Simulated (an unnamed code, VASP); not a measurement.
# Cross-check of P2Ru between VASP and the unnamed code

One calculation is typed for both programs; each brings its own data sets. How far apart do they land? The two relaxations start from unlike cells of this crystal (the structure described is the unnamed code's start), so only their ends are compared.

Calculated with the unnamed code; plane waves, with VASP 6.6.1 beside it; LDA.

## (1) Set-up

Symmetry: Pnnm, No. 58, orthorhombic system. The conventional cell has a = 5.117 Å, b = 5.891 Å, c = 2.871 Å, α = 90.00°, β = 90.00°, γ = 90.00°. Nearest to P lie 1 P at 2.23 Å and 3 Ru at 2.35 to 2.37 Å. Nearest to Ru lie 6 P at 2.35 to 2.37 Å. Farther neighbours are not listed.

## (2) the unnamed code: relaxation of cell and atoms, LDA

The unnamed code runs on its PAW soft_1 files.

The relaxed volume is the usual yardstick between codes: in a stiff, nearly cubic crystal its relative difference is about their pressure difference at one cell divided by the bulk modulus.

File input.yaml:

```yaml
crystal:
  lattice:
    - [5.1169, 0.0, 0.0]
    - [0.0, 5.8915, 0.0]
    - [0.0, 0.0, 2.8709]
  atoms:
    - { symbol: P, position: [0.1617, 0.3727, 0.0] }
    - { symbol: P, position: [0.8383, 0.6273, 0.0] }
    - { symbol: P, position: [0.6617, 0.1273, 0.5] }
    - { symbol: P, position: [0.3383, 0.8727, 0.5] }
    - { symbol: Ru, position: [0.0, 0.0, 0.0] }
    - { symbol: Ru, position: [0.5, 0.5, 0.5] }
kpoints:
  mp_grid: { grid: [4, 4, 8] }
hamiltonian:
  xc: lda
  pseudopotentials: { kind: paw, paw: { folder: soft_1 }, xc_functional: pbe }
scf:
  occupations: { method: fermi_dirac, width: 0.02 }
relax:
  f_tol: 0.01
  max_steps: 60
  cell: {}
```

Started as:

```sh
> dft run input.yaml --threads 2 --pin off --max-ram 92160MiB --backend cuda --events-out ev --progress --plain --runs-dir out --devices 1 --max-vram 13GiB
```

Numbers of over 12 decimals in the logs are rounded to 6 here.

The log of the run:

```text
GPUs: using 1 of 1 available (devices: 1).
Engine: dft, x86_64-unknown-linux-gnu
Pseudopotentials: kind: paw
Pseudopotential: P, paw, valence charge 5, recommended cutoff 420 eV (normal), soft_1/P.paw
Pseudopotential: Ru, paw, valence charge 16, recommended cutoff 420 eV (normal), soft_1/Ru.paw
Functional definition: SPW92
  exchange = slater_x
  correlation = pw_c
device memory: the entry about to start is reckoned to put 1.9 GiB on a device that reports 39.8 GiB free (of which the cap on the GPU budget leaves the run 13.0 GiB)
GPU FFT provider: cuFFT
GPU libraries: cuBLAS 13.8.2, cuFFT 12.4.0, cuSOLVER 12.3.4
Crystal: 6 atoms, lattice volume = 86.547 Å³
Basis set: ecut = 420 eV, 1671 PW (Γ)
Bands: 32, of which v1, the nominal top of the filled ones, is band 26 counted from 1 (25 counted from 0)
Symmetry: 8 space group operations
Space group: Pnnm (ITA 58), of the structure as read, at distance tolerance 4.4e-5 Å
k-points: 45 of 128
Non-local potential: P, projectors of the file, l = 0: 2, l = 1: 2, l = 2: 1
Non-local potential: Ru, projectors of the file, l = 0: 3, l = 1: 2, l = 2: 2, l = 3: 1
PAW form: soft (Blöchl's): semilocal exchange-correlation on the pseudo side does not see the compensation charge
PAW frozen core: P, regenerated for the run's functional, and the local potential with it (the file was generated under x = pbe(κ = 0.804, μ = 0.219515), c = pbe(β = 0.066725))
PAW frozen core: Ru, regenerated for the run's functional, and the local potential with it (the file was generated under x = pbe(κ = 0.804, μ = 0.219515), c = pbe(β = 0.066725))
PAW one-centre angular grid: P, 110 points (default); XC on 64 Gauss nodes
PAW one-centre angular grid: Ru, 590 points (default); XC on 64 Gauss nodes
Initial density: superposition of atomic densities (chi_scale 0.1, normalization cell, long waves kept (reshape's long-wave potential 0.00 eV rms))
Initial wavefunctions: pseudopotential atomic-orbital guess
GPU buffer pool allocated for 28800 grid points (all kernels)
GPU transforms: local potential and band sums: pruned to the plane-wave sphere, on 36×40×20
Functional: x = slater, c = lda
SCF iter   1: F=—  HF=-14426.518167 eV  |F-HF|=—  |Δ(HF+E_count)|=         —  Δρ=9.54e-2  dr2=7.73e0  ethr=3.10e-3  ⟨swp⟩=9.5  Hψ=7904  notcnv=0
preconditioner: auto → Resta (q_TF=auto, 2.506 Å⁻¹)  ε∞=10.2  [insulator: Δε(μ)=0.579 eV  Ē_g=7.907 eV  σ=0.020 eV  W_gap=1.00  n_scr=22 (ndim 8)  ℏωp=23.9 eV  f_vac=0.000  D(μ)=0.00/eV (n_scr^D=0)  ε∞_Penn≈10.2]
SCF iter   2: F=—  HF=-14425.079221 eV  |F-HF|=—  |Δ(HF+E_count)|=    1.44e0  Δρ=4.28e-2  dr2=1.21e0  ethr=3.10e-3  ⟨swp⟩=3.0  Hψ=2996  notcnv=0  defer=42
SCF iter   3: F=—  HF=-14424.779922 eV  |F-HF|=—  |Δ(HF+E_count)|=   2.99e-1  Δρ=8.03e-3  dr2=4.06e-2  ethr=2.32e-3  ⟨swp⟩=2.1  Hψ=2115  notcnv=0  defer=42
SCF iter   4: F=—  HF=-14424.771069 eV  |F-HF|=—  |Δ(HF+E_count)|=   8.85e-3  Δρ=1.08e-3  dr2=1.05e-3  ethr=7.82e-5  ⟨swp⟩=3.0  Hψ=2858  notcnv=0  defer=67
SCF iter   5: F=—  HF=-14424.770955 eV  |F-HF|=—  |Δ(HF+E_count)|=   1.14e-4  Δρ=2.60e-4  dr2=6.34e-5  ethr=2.03e-6  ⟨swp⟩=2.3  Hψ=2460  notcnv=0  defer=67
SCF iter   6: F=—  HF=-14424.770881 eV  |F-HF|=—  |Δ(HF+E_count)|=   7.37e-5  Δρ=5.16e-5  dr2=2.33e-6  ethr=1.22e-7  ⟨swp⟩=2.3  Hψ=2057  notcnv=0  defer=67
SCF iter   7: F=-14424.770881 eV  HF=-14424.770881 eV  |F-HF|=7.59e-9  |Δ(HF+E_count)|=   4.16e-7  Δρ=6.32e-6  dr2=3.36e-8  ethr=1.92e-10  ⟨swp⟩=3.1  Hψ=6060  notcnv=0
SCF 1 converged in 7 iterations: F = -14424.770881 eV  dr2 = 3.36e-8
  greatest PAW one-centre occupation: 1.000 electrons in one spin orbital (limit 2), on the Ru atom at site 5 (counted from 0), in its partial waves of l = 0
relax step   1: F+E_penalty+E_count = -14424.77088104 eV  Δ(F+E_penalty+E_count) = +0.000e0 eV  max|allowed force component| = 1.871e-1 eV/Å  Δτ_max = 0.0000 Å  P = -5.153 GPa  Ω = 86.547 Å³  (7 SCF iters, dr2 threshold 1.00e-7 eV, accepted)
[...]
relax step   5: F+E_penalty+E_count = -14424.80957920 eV  Δ(F+E_penalty+E_count) = -1.050e-5 eV  max|allowed force component| = 4.891e-4 eV/Å  Δτ_max = 0.0002 Å  P = -0.000 GPa  Ω = 84.513 Å³  energy of the carried Pulay correction = +1.688e-3 eV  (7 SCF iters, dr2 threshold 9.17e-9 eV, accepted)
[...]
relax step   6: F+E_penalty+E_count = -14424.80796242 eV  Δ(F+E_penalty+E_count) = +1.617e-3 eV  max|allowed force component| = 4.908e-4 eV/Å  Δτ_max = 0.0000 Å  P = -0.015 GPa  Ω = 84.513 Å³  stress off target by 2.34e-2 GPa  SCF on the basis re-selected at this cell (its energy is not comparable with the rows above)  (6 SCF iters)
basis re-selected at this cell: Δ(F+E_penalty+E_count) = +1.617e-3 eV, ΔP = -0.014 GPa vs the last step (what re-selecting the basis moved, of the pressure what is left beyond the Pulay correction that the steps carried, after the strain that the cell walked since its last selection, with what the two solves' SCF thresholds leave and, on support functions, any second-order correction that the steps lacked; it is no m [...]
SCF converged after 6 iterations
Free energy (F): -14424.807962 eV
Harris-Foulkes:  -14424.807962 eV  (|F-HF|=3.64e-12)
Internal energy: -14424.807962 eV  (E = F + TS)
E sigma→0 (E₀):  -14424.807962 eV
Entropy (-TS):   -0.000000 eV (-0.000 meV/atom)
Fermi energy:    14.283204 eV
--- Per-component energies (eV) ---
  E_band       = -237.847176
  E_kinetic    = 1213.164882
  E_local      = -4201.352100  (includes V_loc(G=0)·N_el)
  E_nonlocal   = 968.622889
  E_hartree    = 1539.966147
  E_xc         = -634.862918
  E_vxc        = -684.703658  (∫ρ·V_xc dr)
  E_paw        = -8882.025490  (= ΣΔE_a)
  E_vpaw       = -613.512617  (= ΣTr[D̂ρ^β])
  E_aug_tail   = 0.001110  (compensation charges beyond the density's cutoff)
  E_ewald      = -4429.935257
  E_core_change = 1.612775  (= ΣΔE_core)
  E_smearing   = -0.000000  (= −TS)
  E_closure    = -0.000000  (closes the sum)
  Σ components = -14424.807962   (vs F -14424.807962, Δ=0.00e0)
--- Forces (eV/Å), atoms counted from 1 ---
  atom   1  P      0.00018285     0.00049085    -0.00000000
  atom   2  P     -0.00018285    -0.00049085     0.00000000
  atom   3  P      0.00018285    -0.00049085    -0.00000000
  atom   4  P     -0.00018285     0.00049085     0.00000000
  atom   5  Ru     0.00000000    -0.00000000     0.00000000
  atom   6  Ru    -0.00000000    -0.00000000     0.00000000
  max |Σ_I F_I| component: 3.23e-27 eV/Å
--- Stress (GPa, compression-positive) ---
       -0.012390      -0.000000       0.000000
       -0.000000      -0.007822       0.000000
        0.000000       0.000000      -0.023415
  P = ⅓ Tr σ = -0.0145 GPa (-0.145 kbar)
--- Band table (eV; the first three rows and the last of 45) ---
  k-point 0: bands = [... 22 lower, 12.7546, 13.1884, 13.4459, 13.7232, 15.6486, 17.2303, 17.6195, 18.0144, ... 2 higher]
  k-point 1: bands = [... 22 lower, 12.7092, 12.9391, 12.9822, 13.4624, 14.8310, 16.0542, 17.5473, 18.0175, ... 2 higher]
  k-point 2: bands = [... 22 lower, 12.5716, 12.6881, 12.9246, 13.1282, 14.5081, 14.8927, 17.2576, 17.2601, ... 2 higher]
  k-point 44: bands = [... 22 lower, 12.4154, 12.4154, 13.7660, 13.7660, 15.6245, 15.6245, 16.7608, 16.7608, ... 2 higher]
--- Relaxed structure (5 steps of the walk, 5 accepted, 1 SCFs on fresh bases) ---
  F+E_penalty+E_count = -14424.80796242 eV   max|allowed force component| = 4.908e-4 eV/Å   (the final SCF, on the basis selected at the relaxed cell)
  cell:  # Å, volume = 84.5132 Å³
    - [5.078231, 0, 0]
    - [0, 5.839269, -5.273815891593865e-18]
    - [0, -2.5699054643430065e-18, 2.850056]
  atoms:
    - { symbol: P, position: [0.162800, 0.371822, -1.0003044886812141e-19] }
    - { symbol: P, position: [0.837200, 0.628178, 1.0003044886812151e-19] }
    - { symbol: P, position: [0.662800, 0.128178, 0.500000] }
    - { symbol: P, position: [0.337200, 0.871822, 0.500000] }
    - { symbol: Ru, position: [0, 0, 0] }
    - { symbol: Ru, position: [0.500000, 0.5, 0.500000] }
```

It took 11 s on 1 × NVIDIA H100 80GB HBM3 (shared by up to 6 runs) with 2 threads of AMD EPYC 7R13 (Zen 3), shared host; peak memory 0.98 GiB.

In the SCF lines HF is the Harris–Foulkes energy and dr2 the Hartree energy of the density residual, in eV; the loop may stop once dr2 is under the threshold and the program's other checks hold. Hψ counts applications of the Hamiltonian.

## (3) VASP: relaxation of cell and atoms, LDA

Its own start cell and the same functional (in two slightly different forms), mesh and smearing now go to VASP, with its own data sets.

Lines of VASP's logs that name or quote its potential files are left out.

File INCAR:

```
SYSTEM = P2Ru
PREC = Accurate
ENCUT = 500
EDIFF = 1E-07
NELM = 120
ISMEAR = -1
SIGMA = 0.02
LREAL = .FALSE.
ALGO = Normal
GGA = PW92
NBANDS = 30
LASPH = .TRUE.
LORBIT = 11
LWAVE = .FALSE.
LCHARG = .FALSE.
ISIF = 3
IBRION = 2
NSW = 80
EDIFFG = -0.005
GGA_COMPAT = .FALSE.
NELMIN = 4
EFERMI = MIDGAP
KPAR = 2
```

File POSCAR:

```
P2Ru
1.0
    5.0762854044      0.0000000000      0.0000000000
    0.0000000000      5.8389773760      0.0000000000
    0.0000000000      0.0000000000      2.8492514087
P Ru
4 2
Direct
    0.1625789717      0.3720124138      0.0000000000
    0.8374210283      0.6279875862      0.0000000000
    0.6625789717      0.1279875862      0.5000000000
    0.3374210283      0.8720124138      0.5000000000
    0.0000000000      0.0000000000      0.0000000000
    0.5000000000      0.5000000000      0.5000000000
```

File KPOINTS:

```
Automatic mesh
0
Gamma
4 4 8
0 0 0
```

The projector-augmented-wave data sets are P and Ru_pv (LDA family, release 64).

Started as:

```sh
> mpirun -np 2 vasp_std
```

The log of the run:

```text
[banner, memory and clock lines left out]
running    2 mpi-ranks, on    1 nodes
 distrk:  each k-point on    1 cores,    2 groups
 distr:  one band on    1 cores,    1 groups

 POSCAR found type information on POSCAR P Ru
 POSCAR found :  2 types and       6 ions
|                                                                             |
|               ----> ADVICE to this user running VASP <----                  |
|                                                                             |
|     You enforced a specific xc type in the INCAR file but a different       |
|     [... a line on the potential file left out ...]
|     I HOPE YOU KNOW WHAT YOU ARE DOING!                                     |
|                                                                             |

 LDA part: xc-table for (Slater(with rela. corr.)+PW92), standard interpolation
 POSCAR, INCAR and KPOINTS ok, starting setup
 FFT: planning ... GRIDC
 FFT: planning ... GRID_SOFT
 FFT: planning ... GRID
 WAVECAR not read
 entering main loop
       N       E                     dE             d eps       ncg     rms          rms(c)
DAV:   1     0.377296379770E+03    0.37730E+03   -0.25377E+04  2980   0.150E+03
DAV:   2    -0.303927143567E+02   -0.40769E+03   -0.39085E+03  2990   0.393E+02
DAV:   3    -0.510114991253E+02   -0.20619E+02   -0.19970E+02  3444   0.795E+01
DAV:   4    -0.514084874514E+02   -0.39699E+00   -0.39542E+00  3144   0.108E+01
DAV:   5    -0.514190535379E+02   -0.10566E-01   -0.10562E-01  3264   0.173E+00    0.264E+01
DAV:   6    -0.503884413116E+02    0.10306E+01   -0.97521E+00  3170   0.241E+01    0.781E+00
DAV:   7    -0.499571887633E+02    0.43125E+00   -0.35199E+00  3106   0.152E+01    0.822E+00
DAV:   8    -0.497807485836E+02    0.17644E+00   -0.53144E-01  3026   0.585E+00    0.768E-01
DAV:   9    -0.497794861605E+02    0.12624E-02   -0.42147E-02  3406   0.118E+00    0.332E-01
DAV:  10    -0.497789339185E+02    0.55224E-03   -0.37140E-03  3118   0.443E-01    0.151E-01
DAV:  11    -0.497788971772E+02    0.36741E-04   -0.32018E-04  3136   0.126E-01    0.462E-02
DAV:  12    -0.497788959301E+02    0.12471E-05   -0.62392E-05  3122   0.622E-02    0.237E-02
DAV:  13    -0.497788940132E+02    0.19170E-05   -0.77455E-06  3142   0.209E-02    0.809E-03
DAV:  14    -0.497788937407E+02    0.27250E-06   -0.18447E-06  3324   0.850E-03    0.191E-03
DAV:  15    -0.497788937344E+02    0.62655E-08   -0.11544E-07  1772   0.208E-03
   1 F= -.49778894E+02 E0= -.49778894E+02  d E =-.497789E+02
 curvature:   0.00 expect dE= 0.000E+00 dE for cont linesearch  0.000E+00
 trial: gam= 0.00000 g(F)=  0.256E-05 g(S)=  0.138E-04 ort = 0.000E+00 (trialstep = 0.100E+01)
 search vector abs. value=  0.163E-04
 bond charge predicted
       N       E                     dE             d eps       ncg     rms          rms(c)
DAV:   1    -0.497790789821E+02   -0.18524E-03   -0.36906E-03  2898   0.528E-01    0.137E-01
DAV:   2    -0.497789562689E+02    0.12271E-03   -0.14391E-03  2954   0.322E-01    0.595E-02
DAV:   3    -0.497788927368E+02    0.63532E-04   -0.20845E-04  2954   0.122E-01    0.150E-02
DAV:   4    -0.497788891668E+02    0.35700E-05   -0.31590E-05  3030   0.286E-02    0.560E-03
DAV:   5    -0.497788890253E+02    0.14148E-06   -0.24905E-06  3148   0.120E-02    0.491E-03
DAV:   6    -0.497788890593E+02   -0.33961E-07   -0.34188E-07  2688   0.374E-03
   2 F= -.49778889E+02 E0= -.49778889E+02  d E =0.467511E-05
 trial-energy change:    0.000005  1 .order    0.000004   -0.000016    0.000024
 step:   0.3784(harm=  0.4013)  dis= 0.00005  next Energy=   -49.778897 (dE=-0.305E-05)
 bond charge predicted
       N       E                     dE             d eps       ncg     rms          rms(c)
DAV:   1    -0.497789705436E+02   -0.81518E-04   -0.14311E-03  2868   0.329E-01    0.858E-02
DAV:   2    -0.497789228779E+02    0.47666E-04   -0.55703E-04  2920   0.200E-01    0.369E-02
DAV:   3    -0.497788983171E+02    0.24561E-04   -0.80512E-05  2920   0.760E-02    0.946E-03
DAV:   4    -0.497788969187E+02    0.13984E-05   -0.12256E-05  3000   0.178E-02    0.346E-03
DAV:   5    -0.497788968576E+02    0.61156E-07   -0.96962E-07  3118   0.751E-03
   3 F= -.49778897E+02 E0= -.49778897E+02  d E =-.312318E-05
 curvature:  -0.20 expect dE=-0.863E-07 dE for cont linesearch -0.192E-08
 trial: gam= 0.00215 g(F)=  0.225E-06 g(S)=  0.206E-06 ort = 0.396E-06 (trialstep = 0.876E+00)
 search vector abs. value=  0.433E-06
 reached required accuracy - stopping structural energy minimisation
```

Hardware: 2 MPI ranks of Intel Xeon Platinum 8375C at 2.90GHz (Ice Lake), shared host.

(Continued in part 2 of 2.)

[Lines on the potential files, build, host, timing and source positions are cut from VASP's logs without a mark.]

[Logs are printed without paths, hosts, clocks, repeated set-up lines and the standing remarks that a program may print on its own settings, such as how far it seeks lower states.]

[Hosts, paths, dates, database ids (printed as entryN), source tags and the programs' standing remarks are cut or masked in the printed files.]

[VASP runs that did not converge can be left out without a line of their own.]
